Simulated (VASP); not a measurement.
# KMnF3 (Pm-3m) in VASP: a series of runs

Runs on KMnF3. Level: PBEsol+U. Tasks: single point.

Program: VASP 6.6.1. These are calculated values, not measurements. Logs are shortened: lines on timing, memory, paths and dates and some standing lists are left out, and cuts for length are marked.

### 1 The crystal as given

The structure is cubic, space group Pm-3m (No. 221). The conventional cell has a = 4.189 Å, b = 4.189 Å, c = 4.189 Å, α = 90.00°, β = 90.00°, γ = 90.00°. F (site symmetry 4/mmm) has 2 Mn at 2.09 Å as nearest neighbours. K (site symmetry m-3m) has 12 F at 2.96 Å as nearest neighbours. Mn (site symmetry m-3m) is surrounded by 6 F at 2.09 Å.

### 2 Single point, PBEsol+U, collinear spin, typed start

Input file INCAR:

```
SYSTEM = KMnF3
PREC = Accurate
ENCUT = 520
EDIFF = 1E-7
ISMEAR = -1
SIGMA = 0.1
LREAL = .FALSE.
LASPH = .TRUE.
NELM = 150
ALGO = Normal
ISIF = 2
LWAVE = .FALSE.
LCHARG = .FALSE.
ISPIN = 2
MAGMOM = 0 0 0 0 4.5
LORBIT = 11
LMAXMIX = 4
LDAU = .TRUE.
LDAUTYPE = 2
LDAUL = -1 -1 2
LDAUU = 0 0 4.3
LDAUJ = 0 0 0
LDAUPRINT = 1
GGA = PS
NBANDS = 34
```

Input file KPOINTS:

```
regular mesh
0
G
  5 5 5
  0 0 0
```

Input file POSCAR:

```
KMnF3
1.0
    4.1893000000      0.0000000000      0.0000000000
    0.0000000000      4.1893000000      0.0000000000
    0.0000000000      0.0000000000      4.1893000000
F K Mn
3 1 1
Direct
    0.5000000000      0.0000000000      0.0000000000
    0.0000000000      0.5000000000      0.0000000000
    0.0000000000      0.0000000000      0.5000000000
    0.5000000000      0.5000000000      0.5000000000
    0.0000000000      0.0000000000      0.0000000000
```

Potentials or basis: VASP PAW PBE potentials, release 64 (F, K_sv, Mn_pv).

Started as:

```console
> cat potpaw_PBE.64/F/POTCAR potpaw_PBE.64/K_sv/POTCAR potpaw_PBE.64/Mn_pv/POTCAR > POTCAR
> mpirun -np 1 vasp_std > vasp.out
```

OUTCAR:

```text
SYSTEM = KMnF3
   PREC = Accurate
   ENCUT = 520
   EDIFF = 1E-7
   ISMEAR = -1
   LREAL = .FALSE.
   LASPH = .TRUE.
   NELM = 150
   ISIF = 2
   ISPIN = 2
   LORBIT = 11
   GGA = PS

 ion  position               nearest neighbor table
   1  0.500  0.000  0.000-   5 2.09   5 2.09
   2  0.000  0.500  0.000-   5 2.09   5 2.09
   3  0.000  0.000  0.500-   5 2.09   5 2.09
   4  0.500  0.500  0.500-
   5  0.000  0.000  0.000-   1 2.09   2 2.09   3 2.09   3 2.09   2 2.09   1 2.09

  LATTYP: Found a simple cubic cell.
 ALAT       =     4.1893000000

  Lattice vectors:

 A1 = (   4.1893000000,   0.0000000000,   0.0000000000)
 A2 = (   0.0000000000,   4.1893000000,   0.0000000000)
 A3 = (   0.0000000000,   0.0000000000,   4.1893000000)

Analysis of symmetry for initial positions (statically):
=====================================================================
 Subroutine PRICEL returns:
 Original cell was already a primitive cell.

 Routine SETGRP: Setting up the symmetry group for a
 simple cubic supercell.

 Subroutine GETGRP returns: Found 48 space group operations
 (whereof 48 operations were pure point group operations)
 out of a pool of 48 trial point group operations.

The static configuration has the point symmetry O_h .

Analysis of symmetry for dynamics (positions and initial velocities):
=====================================================================
 Subroutine PRICEL returns:
 Original cell was already a primitive cell.

 Routine SETGRP: Setting up the symmetry group for a
 simple cubic supercell.

 Subroutine GETGRP returns: Found 48 space group operations
 (whereof 48 operations were pure point group operations)
 out of a pool of 48 trial point group operations.

The dynamic configuration has the point symmetry O_h .

Analysis of structural, dynamic, and magnetic symmetry:
=====================================================================
 Subroutine PRICEL returns:
 Original cell was already a primitive cell.

 Routine SETGRP: Setting up the symmetry group for a
 simple cubic supercell.

 Subroutine GETGRP returns: Found 48 space group operations
 (whereof 48 operations were pure point group operations)
 out of a pool of 48 trial point group operations.

The overall configuration has the point symmetry O_h .

 Subroutine INISYM returns: Found 48 space group operations
 (whereof 48 operations are pure point group operations),
 and found     1 'primitive' translations

----------------------------------------------------------------------------------------

                                     Primitive cell

  volume of cell :      73.5232

  direct lattice vectors                    reciprocal lattice vectors
     4.189300000  0.000000000  0.000000000     0.238703363  0.000000000  0.000000000
     0.000000000  4.189300000  0.000000000     0.000000000  0.238703363  0.000000000
     0.000000000  0.000000000  4.189300000     0.000000000  0.000000000  0.238703363

  length of vectors
     4.189300000  4.189300000  4.189300000     0.238703363  0.238703363  0.238703363

  position of ions in fractional coordinates (direct lattice)
     0.500000000  0.000000000  0.000000000
     0.000000000  0.500000000  0.000000000
     0.000000000  0.000000000  0.500000000
     0.500000000  0.500000000  0.500000000
     0.000000000  0.000000000  0.000000000

  ion indices of the primitive-cell ions
   primitive index   ion index
                 1           1
                 2           2
                 3           3
                 4           4
                 5           5

----------------------------------------------------------------------------------------

 KPOINTS: regular mesh

Automatic generation of k-mesh.
 Grid dimensions read from file:
 generate k-points for:    5    5    5
[... 72 lines left out ...]
  Thomas-Fermi vector in A             =   2.494970
   LORBIT       =     11    0 simple, 1 ext, 2 COOP (PROOUT), +10 PAW based schemes
 LDA+U is selected, type is set to LDAUTYPE =  2
   angular momentum for each species LDAUL =    -1   -1    2
   U (eV)           for each species LDAUU =   0.0  0.0  4.3
   J (eV)           for each species LDAUJ =   0.0  0.0  0.0
   GGA     = PS    functional components
   LHFCALC =     F    Hartree Fock is set to
   AEXX    =    0.0000 exact exchange contribution
   IVDW    =     0    specifies the selected vdW correction
   LEPSILON=     F    determine dielectric tensor
   LRPA    =     F    only Hartree local field effects (RPA)
 spin polarized calculation
  energy-cutoff  :      520.00
  volume of cell :       73.52
 maximum number of plane-waves:      1993
 NGX is ok and might be reduce to    32
   NGX = 15   NGY = 15   NGZ = 15

atom =   5  type =  3  l = 2

 onsite density matrix

spin component  1

  0.9472 -0.0000  0.0000 -0.0000  0.0000
 -0.0000  0.9472  0.0000 -0.0000 -0.0000
  0.0000  0.0000  0.9875 -0.0000 -0.0000
 -0.0000 -0.0000 -0.0000  0.9472 -0.0000
  0.0000 -0.0000 -0.0000 -0.0000  0.9875

spin component  2

  0.0163  0.0000 -0.0000  0.0000 -0.0000
  0.0000  0.0163 -0.0000  0.0000 -0.0000
 -0.0000 -0.0000  0.0636  0.0000  0.0000
  0.0000  0.0000  0.0000  0.0163 -0.0000
 -0.0000 -0.0000  0.0000 -0.0000  0.0636

 occupancies and eigenvectors

  o =  0.0163  v =  0.0000  0.0000  0.0000  0.0000  0.0000  0.0000  1.0000  0.0000  0.0000  0.0000      0.0000  0.0000  0.0000  0.0000  0.0000  0.0000  0.0000  0.0000  0.0000  0.0000
  o =  0.0163  v =  0.0000  0.0000  0.0000  0.0000  0.0000  0.0000  0.0000  0.0000 -1.0000 -0.0000      0.0000  0.0000  0.0000  0.0000  0.0000  0.0000  0.0000  0.0000  0.0000  0.0000
  o =  0.0163  v =  0.0000  0.0000  0.0000  0.0000  0.0000  1.0000  0.0000  0.0000  0.0000  0.0000      0.0000  0.0000  0.0000  0.0000  0.0000  0.0000  0.0000  0.0000  0.0000  0.0000
  o =  0.0636  v =  0.0000  0.0000  0.0000  0.0000  0.0000  0.0000 -0.0000 -1.0000 -0.0000  0.0069      0.0000  0.0000  0.0000  0.0000  0.0000  0.0000  0.0000  0.0000  0.0000  0.0000
  o =  0.0636  v =  0.0000  0.0000  0.0000  0.0000  0.0000  0.0000 -0.0000  0.0069 -0.0000  1.0000      0.0000  0.0000  0.0000  0.0000  0.0000  0.0000  0.0000  0.0000  0.0000  0.0000
  o =  0.9472  v =  1.0000  0.0000  0.0000  0.0000  0.0000  0.0000  0.0000  0.0000  0.0000  0.0000      0.0000  0.0000  0.0000  0.0000  0.0000  0.0000  0.0000  0.0000  0.0000  0.0000
  o =  0.9472  v =  0.0000 -0.0743  0.0000  0.9972  0.0000  0.0000  0.0000  0.0000  0.0000  0.0000      0.0000  0.0000  0.0000  0.0000  0.0000  0.0000  0.0000  0.0000  0.0000  0.0000
  o =  0.9472  v =  0.0000 -0.9972 -0.0000 -0.0743 -0.0000  0.0000  0.0000  0.0000  0.0000  0.0000      0.0000  0.0000  0.0000  0.0000  0.0000  0.0000  0.0000  0.0000  0.0000  0.0000
  o =  0.9875  v =  0.0000 -0.0000  0.0058 -0.0000  1.0000  0.0000  0.0000  0.0000  0.0000  0.0000      0.0000  0.0000  0.0000  0.0000  0.0000  0.0000  0.0000  0.0000  0.0000  0.0000
  o =  0.9875  v =  0.0000  0.0000 -1.0000  0.0000  0.0058  0.0000  0.0000  0.0000  0.0000  0.0000      0.0000  0.0000  0.0000  0.0000  0.0000  0.0000  0.0000  0.0000  0.0000  0.0000

 number of electron      42.9999947 magnetization       4.9999980

 Free energy of the ion-electron system (eV)
  ---------------------------------------------------
  ext. energy  EPLUGINS =         0.00000000
  ---------------------------------------------------
  free energy    TOTEN  =       -28.39117917 eV

  energy without entropy =      -28.39117896  energy(sigma->0) =      -28.39117906

 E-fermi :   2.9980     XC(G=0):  -9.6534

 val. band max:        1.4449990503   @ k =   0.4000   0.4000   0.0000
 cond. band min:       4.1611069153   @ k =   0.0000   0.0000   0.0000
 fundamental gap:      2.7161078650
 Fermi energy:         2.9979681708

 spin component 1

 k-point     1 :       0.0000    0.0000    0.0000
  band No.  band energies     occupation
      1     -47.1557      1.00000
      2     -47.1557      1.00000
      3     -47.1557      1.00000
      4     -27.5017      1.00000
      5     -21.4610      1.00000
      6     -21.0524      1.00000
[... 349 lines left out ...]
     32      12.2341      0.00000
     33      12.7212      0.00000
 Fermi energy:         2.9979681708

 spin component 2

 k-point     1 :       0.0000    0.0000    0.0000
  band No.  band energies     occupation
      1     -42.1747      1.00000
      2     -42.1747      1.00000
      3     -42.1747      1.00000
      4     -27.5016      1.00000
      5     -21.3407      1.00000
      6     -20.8892      1.00000
[... 349 lines left out ...]
     32      12.5969      0.00000
     33      12.9653      0.00000
 [bands above 33 left out]

------------------------ aborting loop because EDIFF is reached ----------------------------------------

  FORCE on cell =-STRESS in cart. coord.  units (eV):
  Direction    XX          YY          ZZ          XY          YZ          ZX
  --------------------------------------------------------------------------------------
  -------------------------------------------------------------------------------------
  Total        0.1497775      0.1497775      0.1497775     -0.0000000      0.0000000     -0.0000000
  in kB        3.2638700      3.2638700      3.2638700     -0.0000000      0.0000000     -0.0000000
  external PRESSURE =       3.2638700 kB  Pullay stress =       0.0000000 kB

 VOLUME and BASIS-vectors are now :
 -----------------------------------------------------------------------------
  energy-cutoff  :      520.00
  volume of cell :       73.52
      direct lattice vectors                 reciprocal lattice vectors
     4.189300000  0.000000000  0.000000000     0.238703363  0.000000000  0.000000000
     0.000000000  4.189300000  0.000000000     0.000000000  0.238703363  0.000000000
     0.000000000  0.000000000  4.189300000     0.000000000  0.000000000  0.238703363

 POSITION                                       TOTAL-FORCE (eV/Angst)
 -----------------------------------------------------------------------------------
      2.09465      0.00000      0.00000         0.000000      0.000000      0.000000
      0.00000      2.09465      0.00000         0.000000      0.000000      0.000000
      0.00000      0.00000      2.09465         0.000000      0.000000      0.000000
      2.09465      2.09465      2.09465         0.000000      0.000000      0.000000
      0.00000      0.00000      0.00000         0.000000      0.000000      0.000000
 -----------------------------------------------------------------------------------
    total drift:                                0.000000      0.000000     -0.000000

  FREE ENERGIE OF THE ION-ELECTRON SYSTEM (eV)
  ---------------------------------------------------
  free  energy   TOTEN  =       -28.3911791685 eV

  energy  without entropy=      -28.3911789578  energy(sigma->0) =      -28.39117906

 total charge

# of ion       s       p       d       tot
------------------------------------------
    1        1.730   4.358   0.000   6.088
    2        1.730   4.358   0.000   6.088
    3        1.730   4.358   0.000   6.088
    4        1.951   5.569   0.019   7.539
    5        0.180   6.170   4.972  11.322
--------------------------------------------------
tot          7.321  24.813   4.991  37.125

 magnetization (x)

# of ion       s       p       d       tot
------------------------------------------
    1        0.005   0.036   0.000   0.041
    2        0.005   0.036   0.000   0.041
    3        0.005   0.036   0.000   0.041
    4       -0.000   0.000  -0.000   0.000
    5        0.025   0.025   4.630   4.681
--------------------------------------------------
tot          0.040   0.134   4.630   4.804
```

It took 49 s on 1 thread of Intel Xeon Platinum 8488C (Sapphire Rapids), shared host; peak memory 0.21 GiB.

What came out:

| Item | Value |
| --- | --- |
| Free energy | -28.3912 eV |
| Pressure | 0.3 GPa |
| Band gap on the k mesh | 2.72 eV, indirect (least direct gap 5.17 eV) |
| Net moment | 5.00 μB per cell |
| Site moments | F +0.04; K +0.00; Mn +4.68 μB |
| Valence electrons inside the program's atomic spheres | F 6.09; K 7.54; Mn 11.32 |

Levels at points of the mesh, in eV from the valence-band top:
Spin up:
```
           k point  band 22  band 23  band 24  band 25  band 26  band 27
(0.00, 0.00, 0.00)    -2.98    -2.53    -2.53     2.72     6.63     6.63
```
Spin down:
| k point | band 16 | band 17 | band 18 | band 19 | band 20 | band 21 | band 22 | band 23 |
| --- | --- | --- | --- | --- | --- | --- | --- | --- |
| (0.00, 0.00, 0.00) | -3.65 | -3.47 | -3.47 | -3.47 | 3.29 | 4.82 | 4.82 | 4.82 |

Eigenvalues of the final occupation matrices:
```tsv
site	spin	trace	eigenvalues
site 5 d	1	4.82	0.95 0.95 0.95 0.99 0.99
site 5 d	2	0.18	0.02 0.02 0.02 0.06 0.06
```

Caveat: the PAW data sets were made with another functional, which shifts forces and pressure a little; an odd mesh through Γ misses points on the zone boundary, where band edges often lie; a cell with one magnetic atom can't hold antiferromagnetic order, which such compounds often take. The state reached can hang on the start; a lower one may exist.

(Continued in part 2 of 2.)
